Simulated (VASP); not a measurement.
# TiZn (Amm2) in VASP: single point with r2SCAN

Aim: the single point of TiZn with r2SCAN.

Program: VASP 6.6.1. These are calculated values, not measurements. Logs are shortened: lines on timing, memory, paths and dates and some standing lists are left out, and cuts for length are marked.

## 1. The cell of the first run

The structure is orthorhombic, space group Amm2 (No. 38). The conventional cell has a = 3.121 Å, b = 4.414 Å, c = 4.414 Å, α = 90.00°, β = 90.00°, γ = 90.00°. Within 3.2 Å of Ti (site symmetry mm2) lie 8 Zn at 2.44 to 2.98 Å and 6 Ti at 3.12 Å. Zn (site symmetry mm2) has 8 Ti at 2.44 to 2.98 Å and 6 Zn at 3.12 Å within 3.2 Å.

## 2. Single point, r2SCAN (mode 4 frozen in at -0.134 Å and mode 5 at -0.134 Å (largest displacements))

File POSCAR:

```
TiZn
1.0
    3.1214322855      0.0000000000      0.0000000000
    0.0000000000      3.1214322855      0.0000000000
    0.0000000000      0.0000000000      3.1214322855
Ti Zn
1 1
Direct
    0.4570709893      0.4570709893      0.5000000000
    0.0314298402      0.0314298402      0.0000000000
```

File INCAR.step1:

```
SYSTEM = TiZn
PREC     = Accurate       ! precision mode
ENCUT    = 520            ! plane-wave cutoff, eV
ISMEAR   = 0              ! smearing method
SIGMA    = 0.15           ! smearing width, eV
LREAL    = .False.        ! projectors in reciprocal space
LASPH    = .True.         ! aspherical terms in the spheres
NELM     = 100            ! most SCF steps
NBANDS   = 19             ! bands
GGA      = PE             ! functional
ALGO     = Normal         ! electronic algorithm
EDIFF    = 1E-4           ! SCF threshold, eV
LWAVE    = .True.         ! write WAVECAR
LCHARG   = .False.        ! write CHGCAR
```

File INCAR.step2:

```
SYSTEM = TiZn
PREC     = Accurate       ! precision mode
ENCUT    = 520            ! plane-wave cutoff, eV
EDIFF    = 1E-6           ! SCF threshold, eV
ISMEAR   = 0              ! smearing method
SIGMA    = 0.15           ! smearing width, eV
LREAL    = .False.        ! projectors in reciprocal space
LASPH    = .True.         ! aspherical terms in the spheres
NELM     = 100            ! most SCF steps
ALGO     = Normal         ! electronic algorithm
ISIF     = 2              ! what is computed and relaxed
LWAVE    = .False.        ! write WAVECAR
LCHARG   = .False.        ! write CHGCAR
METAGGA  = R2SCAN         ! meta-GGA
LMIXTAU  = .True.       
NBANDS   = 19             ! bands
ISTART   = 1
```

File KPOINTS:

```
Automatic mesh
0
Gamma
  14 14 14
  0 0 0
```

Potentials or basis: VASP PAW PBE potentials, release 64 (Ti_sv, Zn).

On the command line:

```bash
> cat potpaw_PBE.64/Ti_sv/POTCAR potpaw_PBE.64/Zn/POTCAR > POTCAR
> cp INCAR.step1 INCAR
> mpirun -np 1 vasp_std > vasp.out
> cp INCAR.step2 INCAR
> mpirun -np 1 vasp_std > vasp.out
```

OUTCAR:

```text
SYSTEM = TiZn
   PREC = Accurate
   ENCUT = 520
   EDIFF = 1E-6
   ISMEAR = 0
   LREAL = .False.
   LASPH = .True.
   NELM = 100
   ISIF = 2
   METAGGA = R2SCAN
   ISTART = 1

 ion  position               nearest neighbor table
   1  0.457  0.457  0.500-   2 2.44   2 2.44   2 2.72   2 2.72   2 2.72   2 2.72   2 2.98   2 2.98

   2  0.031  0.031  0.000-   1 2.44   1 2.44   1 2.72   1 2.72   1 2.72   1 2.72   1 2.98   1 2.98

  LATTYP: Found a simple cubic cell.
 ALAT       =     3.1214322855

  Lattice vectors:

 A1 = (   3.1214322855,   0.0000000000,   0.0000000000)
 A2 = (   0.0000000000,   3.1214322855,   0.0000000000)
 A3 = (   0.0000000000,   0.0000000000,   3.1214322855)

Analysis of symmetry for initial positions (statically):
=====================================================================
 Subroutine PRICEL returns:
 Original cell was already a primitive cell.

 Routine SETGRP: Setting up the symmetry group for a
 simple cubic supercell.

 Subroutine GETGRP returns: Found  4 space group operations
 (whereof  4 operations were pure point group operations)
 out of a pool of 48 trial point group operations.

The static configuration has the point symmetry C_2v.

Analysis of symmetry for dynamics (positions and initial velocities):
=====================================================================
 Subroutine PRICEL returns:
 Original cell was already a primitive cell.

 Routine SETGRP: Setting up the symmetry group for a
 simple cubic supercell.

 Subroutine GETGRP returns: Found  4 space group operations
 (whereof  4 operations were pure point group operations)
 out of a pool of 48 trial point group operations.

The dynamic configuration has the point symmetry C_2v.

 Subroutine INISYM returns: Found  4 space group operations
 (whereof  4 operations are pure point group operations),
 and found     1 'primitive' translations

----------------------------------------------------------------------------------------

                                     Primitive cell

  volume of cell :      30.4132

  direct lattice vectors                    reciprocal lattice vectors
     3.121432286  0.000000000  0.000000000     0.320365752  0.000000000  0.000000000
     0.000000000  3.121432286  0.000000000     0.000000000  0.320365752  0.000000000
     0.000000000  0.000000000  3.121432286     0.000000000  0.000000000  0.320365752

  length of vectors
     3.121432286  3.121432286  3.121432286     0.320365752  0.320365752  0.320365752

  position of ions in fractional coordinates (direct lattice)
     0.457070989  0.457070989  0.500000000
     0.031429840  0.031429840  0.000000000

  ion indices of the primitive-cell ions
   primitive index   ion index
                 1           1
                 2           2

----------------------------------------------------------------------------------------

 KPOINTS: Automatic mesh

Automatic generation of k-mesh.
 Grid dimensions read from file:
 generate k-points for:   14   14   14

 Generating k-lattice:

  Cartesian coordinates                     Fractional coordinates (reciprocal lattice)
     0.022883268  0.000000000  0.000000000     0.071428571  0.000000000  0.000000000
     0.000000000  0.022883268  0.000000000     0.000000000  0.071428571  0.000000000
     0.000000000  0.000000000  0.022883268     0.000000000  0.000000000  0.071428571

  Length of vectors
     0.022883268  0.022883268  0.022883268

  Shift w.r.t. Gamma in fractional coordinates (k-lattice)
     0.000000000  0.000000000  0.000000000

 Subroutine IBZKPT returns following result:
 ===========================================

 Found    456 irreducible k-points:

 Following reciprocal coordinates:
            Coordinates               Weight
  0.000000  0.000000  0.000000      1.000000
  0.071429  0.000000  0.000000      4.000000
  0.000000  0.000000  0.071429      2.000000
  0.142857  0.000000  0.000000      4.000000
  0.000000  0.000000  0.142857      2.000000
  0.214286  0.000000  0.000000      4.000000
[... 16 lines left out ...]
  0.214286  0.071429  0.000000      4.000000
  0.000000  0.214286  0.071429      8.000000
 [... further k-points ...]
   k-points           NKPTS =    456   k-points in BZ     NKDIM =    456   number of bands    NBANDS=     19
   number of dos      NEDOS =    301   number of ions     NIONS =      2
   total plane-waves  NPLWV =  13824
   dimension x,y,z NGX =    24 NGY =   24 NGZ =   24
   dimension x,y,z NGXF=    48 NGYF=   48 NGZF=   48
   ions per type =               1   1
   NGX,Y,Z   is equivalent  to a cutoff of  12.78, 12.78, 12.78 a.u.
   NGXF,Y,Z  is equivalent  to a cutoff of  25.56, 25.56, 25.56 a.u.
 SYSTEM =  TiZn
   PREC   = accura    normal or accurate (medium, high low for compatibility)
   ISTART =      1    job   : 0-new  1-cont  2-samecut
   ICHARG =      0    charge: 1-file 2-atom 10-const
   ISPIN  =      1    spin polarized calculation?
   LNONCOLLINEAR =      F non collinear calculations
   LSORBIT =      F    spin-orbit coupling
   LASPH  =      T    aspherical Exc in radial PAW
   ENCUT  =  520.0 eV  38.22 Ry    6.18 a.u.   5.80  5.80  5.80*2*pi/ulx,y,z
   NELM   =    100;   NELMIN=  2; NELMDL=  0     # of ELM steps
   EDIFF  = 0.1E-05   stopping-criterion for ELM
   LREAL  =      F    real-space projection
   EDIFFG = 0.1E-04   stopping-criterion for IOM
   NSW    =      0    number of steps for IOM
   IBRION =     -1    ionic relax: 0-MD 1-quasi-New 2-CG
   NFREE  =      0    steps in history (QN), initial steepest desc. (CG)
   ISIF   =      2    stress and relaxation
   ISYM   =      2    0-nonsym 1-usesym 2-fastsym
   POTIM  = 0.5000    time-step for ionic-motion
   TEBEG  =    0.0;   TEEND  =   0.0 temperature during run
   PSTRESS=    0.0 pullay stress
   NELECT =      24.0000    total number of electrons
   NUPDOWN=      -1.0000    fix difference up-down
   EMIN   =  10.00;   EMAX   =-10.00  energy-range for DOS
   EFERMI =   0.00;   METHOD = LEGACY
   ISMEAR =     0;   SIGMA  =   0.15  broadening in eV -4-tet -1-fermi 0-gaus
   EFERMI_NEDOS =   21; number of points for ismear=-14 and -15
   IALGO  =     38    algorithm
   IMIX   =      4    mixing-type and parameters
     AMIX     =   0.40;   BMIX     =  1.00
     AMIX_MAG =   1.60;   BMIX_MAG =  1.00
  volume/ion in A,a.u.               =      15.21       102.62
  Fermi-wavevector in a.u.,A,eV,Ry     =   1.512834  2.858842 31.139208  2.288667
  Thomas-Fermi vector in A             =   2.622706
   LORBIT       =      0    0 simple, 1 ext, 2 COOP (PROOUT), +10 PAW based schemes
   METAGGA = R2SCAN    functional components
   LHFCALC =     F    Hartree Fock is set to
   AEXX    =    0.0000 exact exchange contribution
   IVDW    =     0    specifies the selected vdW correction
   LEPSILON=     F    determine dielectric tensor
   LRPA    =     F    only Hartree local field effects (RPA)
 non-spin polarized calculation
 Gauss-broadening in eV      SIGMA  =   0.15
  energy-cutoff  :      520.00
  volume of cell :       30.41
 maximum number of plane-waves:       840
   NGX = 11   NGY = 11   NGZ = 11

 number of electron      24.0000012 magnetization

 Free energy of the ion-electron system (eV)
  ---------------------------------------------------
  ext. energy  EPLUGINS =         0.00000000
  ---------------------------------------------------
  free energy    TOTEN  =       -21.99877781 eV

  energy without entropy =      -21.99435961  energy(sigma->0) =      -21.99656871

 E-fermi :   6.2851     XC(G=0): -12.9125

 val. band max:        6.2736125483   @ k =  -0.0714   0.2143   0.5000
 cond. band min:       6.2940934905   @ k =   0.2143   0.0714   0.5000
 fundamental gap:      0.0204809422
 Fermi energy:         6.2850782346

 k-point     1 :       0.0000    0.0000    0.0000
  band No.  band energies     occupation
      1     -53.0588      2.00000
      2     -28.2072      2.00000
      3     -28.1810      2.00000
      4     -28.1604      2.00000
      5      -2.7601      2.00000
      6      -1.6780      2.00000
[... 11 lines left out ...]
     18      13.3748      0.00000
     19      18.8724      0.00000

 k-point     2 :       0.0714    0.0000    0.0000
  band No.  band energies     occupation
      1     -53.0579      2.00000
      2     -28.2128      2.00000
      3     -28.1802      2.00000
      4     -28.1645      2.00000
      5      -2.6691      2.00000
      6      -1.6683      2.00000
[... 11 lines left out ...]
     18      13.5824      0.00000
     19      18.9130      0.00000

 k-point     3 :       0.0000    0.0000    0.0714
  band No.  band energies     occupation
      1     -53.0579      2.00000
      2     -28.2065      2.00000
      3     -28.1916      2.00000
      4     -28.1595      2.00000
      5      -2.6681      2.00000
      6      -1.6580      2.00000
[... 11 lines left out ...]
     18      13.6210      0.00000
     19      18.8090      0.00000

 k-point     4 :       0.1429    0.0000    0.0000
  band No.  band energies     occupation
      1     -53.0552      2.00000
      2     -28.2341      2.00000
      3     -28.1778      2.00000
      4     -28.1702      2.00000
      5      -2.4034      2.00000
      6      -1.6444      2.00000
[... 11 lines left out ...]
     18      14.0935      0.00000
     19      18.7485      0.00000

 k-point     5 :       0.0000    0.0000    0.1429
  band No.  band energies     occupation
      1     -53.0551      2.00000
      2     -28.2217      2.00000
      3     -28.2039      2.00000
      4     -28.1570      2.00000
      5      -2.3992      2.00000
      6      -1.6016      2.00000
[... 11 lines left out ...]
     18      14.1782      0.00000
     19      18.6295      0.00000
[... 334 lines left out ...]
      2     -28.2209      2.00000
      3     -28.2091      2.00000
      4     -28.1611      2.00000
      5      -2.3130      2.00000
      6      -1.5925      2.00000
[... 11 lines left out ...]
     18      14.2974      0.00000
     19      18.8268      0.00000

 k-point    22 :      -0.0714    0.1429    0.0000
  band No.  band energies     occupation
      1     -53.0542      2.00000
      2     -28.2343      2.00000
      3     -28.1794      2.00000
      4     -28.1769      2.00000
      5      -2.3180      2.00000
      6      -1.6333      2.00000
[... 11 lines left out ...]
     18      14.0212      0.00000
     19      19.0816      0.00000

 k-point    23 :       0.2143    0.0714    0.0000
  band No.  band energies     occupation
      1     -53.0503      2.00000
      2     -28.2723      2.00000
      3     -28.1799      2.00000
      4     -28.1735      2.00000
      5      -1.9297      2.00000
      6      -1.5957      2.00000
[... 11 lines left out ...]
     18      14.8266      0.00000
     19      18.8046      0.00000

 k-point    24 :       0.0000    0.2143    0.0714
  band No.  band energies     occupation
      1     -53.0503      2.00000
      2     -28.2708      2.00000
      3     -28.1848      2.00000
      4     -28.1702      2.00000
      5      -1.9282      2.00000
      6      -1.5983      2.00000
[... 11 lines left out ...]
     18      14.9780      0.00000
     19      18.6625      0.00000

 [... further k-points ...]

------------------------ aborting loop because EDIFF is reached ----------------------------------------

  FORCE on cell =-STRESS in cart. coord.  units (eV):
  Direction    XX          YY          ZZ          XY          YZ          ZX
  --------------------------------------------------------------------------------------
  -------------------------------------------------------------------------------------
  Total        0.8413686      0.8413686      1.2739277      0.7243766      0.0000000      0.0000000
  in kB       44.3236088     44.3236088     67.1109828     38.1604295      0.0000000      0.0000000
  external PRESSURE =      51.9194001 kB  Pullay stress =       0.0000000 kB

 VOLUME and BASIS-vectors are now :
 -----------------------------------------------------------------------------
  energy-cutoff  :      520.00
  volume of cell :       30.41
      direct lattice vectors                 reciprocal lattice vectors
     3.121432286  0.000000000  0.000000000     0.320365752  0.000000000  0.000000000
     0.000000000  3.121432286  0.000000000     0.000000000  0.320365752  0.000000000
     0.000000000  0.000000000  3.121432286     0.000000000  0.000000000  0.320365752

 POSITION                                       TOTAL-FORCE (eV/Angst)
 -----------------------------------------------------------------------------------
      1.42672      1.42672      1.56072         1.484847      1.484847      0.000000
      0.09811      0.09811      0.00000        -1.484847     -1.484847      0.000000
 -----------------------------------------------------------------------------------
    total drift:                                0.004542      0.004542     -0.000004

  FREE ENERGIE OF THE ION-ELECTRON SYSTEM (eV)
  ---------------------------------------------------
  free  energy   TOTEN  =       -21.9987778119 eV

  energy  without entropy=      -21.9943596073  energy(sigma->0) =      -21.99656871
```

Wall time 6.4 min (1 thread of Intel Xeon Platinum 8259CL at 2.50GHz (Skylake/Cascade Lake), shared host); peak memory 0.36 GiB.

What came out:

```yaml
Free_energy: -21.9988 eV
Pressure: 5.2 GPa
Largest_force: 2.100 eV/Å
Band_gap_on_the_k_mesh: zero (band 12 reaches 6.29 eV, above the bottom of band 13 at 6.19 eV)
```

Forces on the atoms (eV/Å):
```
Ti   1.485  1.485  0.000
Zn  -1.485 -1.485  0.000
```

Stress tensor (GPa, compression positive):
```
4.43 3.82 0.00
3.82 4.43 0.00
0.00 0.00 6.71
```

Caveat: the cell differs from its parent crystal (mode 4 frozen in at -0.134 Å and mode 5 at -0.134 Å (largest displacements)); the PAW data sets were made with another functional, which shifts forces and pressure a little.
